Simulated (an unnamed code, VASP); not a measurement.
# BP: VASP beside the unnamed code, part 2 of 2

Wanted: the spread between two codes on one cell, functional and k mesh. The structure shown is the start of the unnamed-code relaxation below; VASP solves that cell, so the two are compared at the walk's first step.

VASP 6.6.1 and the unnamed code.

So far. Step 3 (VASP: single point, PBE, start cell, pair 1): The run ends at a pressure of 3.22 GPa, with forces up to 0.087 eV/Å.

## Step 6: VASP: single point, PBE, start cell, pair 2 (continued)

Level of this step: PBE; plane waves and PAW (B, P) (VASP).

Numbers of over 12 decimals in the logs are rounded to 6 here.

OUTCAR, selected parts (step 6):

```text
  Total        0.9298422      0.9298422      0.9298422     -0.4370270     -0.4370270     -0.4370270
  in kB       65.8184975     65.8184975     65.8184975    -30.9347756    -30.9347756    -30.9347756
  external PRESSURE =      65.8184975 kB  Pullay stress =       0.0000000 kB

 POSITION                                       TOTAL-FORCE (eV/Angst)
 -----------------------------------------------------------------------------------
      4.55563      4.55563      4.55563        -0.056980     -0.056980     -0.056980
      3.41948      3.41948      3.41948         0.056980      0.056980      0.056980
 -----------------------------------------------------------------------------------
    total drift:                                0.000020      0.000020      0.000020

  FREE ENERGIE OF THE ION-ELECTRON SYSTEM (eV)
  ---------------------------------------------------
  free  energy   TOTEN  =       -12.9041110224 eV

  energy  without entropy=      -12.9041110224  energy(sigma->0) =      -12.90411102

[... 1 part as in an earlier step ...]

[... 2 further parts left out ...]
[key lines of the parts left out:]
E-fermi :   8.4212
```

The run ends at a pressure of 6.58 GPa, with forces up to 0.099 eV/Å.

## Step 7: Side by side

Forces (eV/Å; atoms numbered as in POSCAR):

```
atom         unnamed x, y, z            VASP x, y, z
  B1  -0.058, -0.058, -0.058  -0.057, -0.057, -0.057
  P2     0.058, 0.058, 0.058     0.057, 0.057, 0.057
```

The forces differ by 0.9 meV/Å r.m.s., which is 1.6 % of the r.m.s. force of 0.057 eV/Å (both taken over all components).

## Step 8: unnamed code: relaxation, PBE

The two programs are compared at the cell with which this relaxation starts, whose forces are those of its first step. The cell compared in this pair holds 22.22 Å³, against 22.63 Å³ for the pair before.

The structure compared here is the start of the unnamed-code relaxation; VASP solves that cell, so the two are compared at the walk's first step.

input.yaml

```yaml
crystal:
  lattice:
    - [0.0516222286, 2.2575045316, 2.2575045316]
    - [2.2575045316, 0.0516222286, 2.2575045316]
    - [2.2575045316, 2.2575045316, 0.0516222286]
  atoms:
    - { symbol: B, position: [-0.0007244865, -0.0007244865, -0.0007244865] }
    - { symbol: P, position: [0.7507244865, 0.7507244865, 0.7507244865] }
  conventional_axes: [[-1, 1, 0], [0, -1, 1], [1, 1, 1]]
kpoints:
  mp_grid: { grid: [12, 12, 12] }
hamiltonian:
  xc: pbe
  pseudopotentials: { kind: paw, paw: { folder: soft_1 } }
scf:
  occupations: { method: gaussian, width: 0.02 }
output:
  forces: true
  stress: true
  eigenvalues: true
relax:
  adjacent_minimum: "off"
  f_tol: 0.001
  max_steps: 60
  cell: { stress_tol: 0.01, fix: [a, b, gamma] }
```

Launch:

```sh
> dft run input.yaml --threads 4 --pin off --max-ram 10240MiB --backend cpu --events-out ev --progress --plain --runs-dir out
```

Output:

```text
[...]
Crystal: 2 atoms, lattice volume = 22.221 Å³
Basis set: ecut = 420 eV, 423 PW (Γ), exchange–correlation on 48×48×48 points (8 copies of the dense FFT grid, shifted against one another)
Bands: 8, of which v1, the nominal top of the filled ones, is band 4 counted from 1 (3 counted from 0)
Symmetry: 6 space group operations
[...]
k-points: 189 of 1728 (time reversal used)
[...]
--- Band table (eV; the first three rows and the last of 189) ---
[...]
--- Relaxed structure (5 steps of the walk, 5 accepted, 1 SCFs on fresh bases) ---
[...]
cell:  # Å, volume = 22.2687 Å³
    - [0.054897, 2.260779, 2.260779]
    - [2.260779, 0.054897, 2.260779]
    - [2.260779, 2.260779, 0.054897]
  atoms:
    - { symbol: B, position: [-0.00113812, -0.00113812, -0.00113812] }
    - { symbol: P, position: [0.751138, 0.751138, 0.751138] }
[key lines of the parts left out:]
SCF converged after 5 iterations
Free energy (F): -912.386069 eV
Fermi energy:    10.526530 eV
P = ⅓ Tr σ = 9.9714 GPa (99.714 kbar)
```

Run time: 6 s. Hardware: 4 threads of Arm Neoverse V2, shared host; peak memory 0.34 GiB.

## Step 9: VASP: single point, PBE, start cell, pair 3

The same cell, functional, mesh and smearing now go to VASP, with its own data sets.

INCAR

```
SYSTEM = BP
PREC = Accurate
ENCUT = 420
EDIFF = 1E-06
NELM = 120
ISMEAR = 0
SIGMA = 0.02
LREAL = .FALSE.
ALGO = Normal
GGA = PE
NBANDS = 10
LORBIT = 11
LWAVE = .FALSE.
LCHARG = .FALSE.
ISIF = 2
LASPH = .TRUE.
GGA_COMPAT = .FALSE.
EFERMI = MIDGAP
```

POSCAR

```
BP
1.0
    0.0516220000      2.2575050000      2.2575050000
    2.2575050000      0.0516220000      2.2575050000
    2.2575050000      2.2575050000      0.0516220000
B P
1 1
Direct
    0.9992756149      0.9992756149      0.9992756149
    0.7507243851      0.7507243851      0.7507243851
```

KPOINTS

```
Automatic mesh
0
Gamma
12 12 12
0 0 0
```

Potentials, in the order of the species: B and P (PBE family, release 64).

Launch:

```sh
> mpirun -np 1 vasp_std
```

Output:

```text
[... set-up lines as in an earlier step ...]
 entering main loop
       N       E                     dE             d eps       ncg     rms          rms(c)
DAV:   1     0.616636467396E+01    0.61664E+01   -0.36248E+03  3804   0.613E+02
DAV:   2    -0.132348148626E+02   -0.19401E+02   -0.18446E+02  5256   0.101E+02
DAV:   3    -0.136903591658E+02   -0.45554E+00   -0.45464E+00  4608   0.143E+01
DAV:   4    -0.136920848993E+02   -0.17257E-02   -0.17255E-02  4520   0.102E+00
[...]
DAV:  11    -0.128693057382E+02   -0.82072E-05   -0.89699E-06  4890   0.220E-02    0.314E-02
DAV:  12    -0.128693069602E+02   -0.12220E-05   -0.31375E-06  4262   0.107E-02    0.631E-03
DAV:  13    -0.128693069309E+02    0.29255E-07   -0.10069E-07  2036   0.230E-03
   1 F= -.12869307E+02 E0= -.12869307E+02  d E =0.000000E+00
```

From OUTCAR (step 9):

```text
  Total        1.4171259      1.4171259      1.4171259     -0.6799565     -0.6799565     -0.6799565
  in kB      102.1781525    102.1781525    102.1781525    -49.0264873    -49.0264873    -49.0264873
  external PRESSURE =     102.1781525 kB  Pullay stress =       0.0000000 kB

 POSITION                                       TOTAL-FORCE (eV/Angst)
 -----------------------------------------------------------------------------------
      4.56332      4.56332      4.56332        -0.064085     -0.064085     -0.064085
      3.42828      3.42828      3.42828         0.064085      0.064085      0.064085
 -----------------------------------------------------------------------------------
    total drift:                               -0.000015     -0.000015     -0.000015

  FREE ENERGIE OF THE ION-ELECTRON SYSTEM (eV)
  ---------------------------------------------------
  free  energy   TOTEN  =       -12.8693069309 eV

  energy  without entropy=      -12.8693069309  energy(sigma->0) =      -12.86930693

[... 1 part as in an earlier step ...]

[... 2 further parts left out ...]
[key lines of the parts left out:]
E-fermi :   8.6406
```

The run ends at a pressure of 10.22 GPa, with forces up to 0.11 eV/Å.

## Step 10: Comparison

Forces (eV/Å; atoms numbered as in POSCAR):

```
atom         unnamed x, y, z            VASP x, y, z
  B1  -0.065, -0.065, -0.065  -0.064, -0.064, -0.064
  P2     0.065, 0.065, 0.065     0.064, 0.064, 0.064
```

The forces differ by 1.4 meV/Å r.m.s., which is 2.2 % of the r.m.s. force of 0.064 eV/Å (both taken over all components).

## Step 11: What came out

```
r.m.s. force difference (single point, PBE, start cell, pair 1) : 0.45 meV/Å
r.m.s. force difference (single point, PBE, start cell, pair 2) : 0.91 meV/Å
r.m.s. force difference (single point, PBE, start cell, pair 3) : 1.4 meV/Å
```

What this shows: The r.m.s. force difference is 1.4 meV/Å (single point, PBE, start cell, pair 3), within the 12 meV/Å picked in this series as the mark of a large difference. 12 further pairs of this series are not shown here. How closely two codes agree says nothing of how well the functional describes the real material.

[Lines on the potential files, build, host, timing and source positions are cut from VASP's logs without a mark.]

[Logs are printed without paths, hosts, clocks, repeated set-up lines and the standing remarks that a program may print on its own settings, such as how far it seeks lower states.]

[Hosts, paths, dates, database ids (printed as entryN), source tags and the programs' standing remarks are cut or masked in the printed files.]

[VASP runs that did not converge can be left out without a line of their own.]
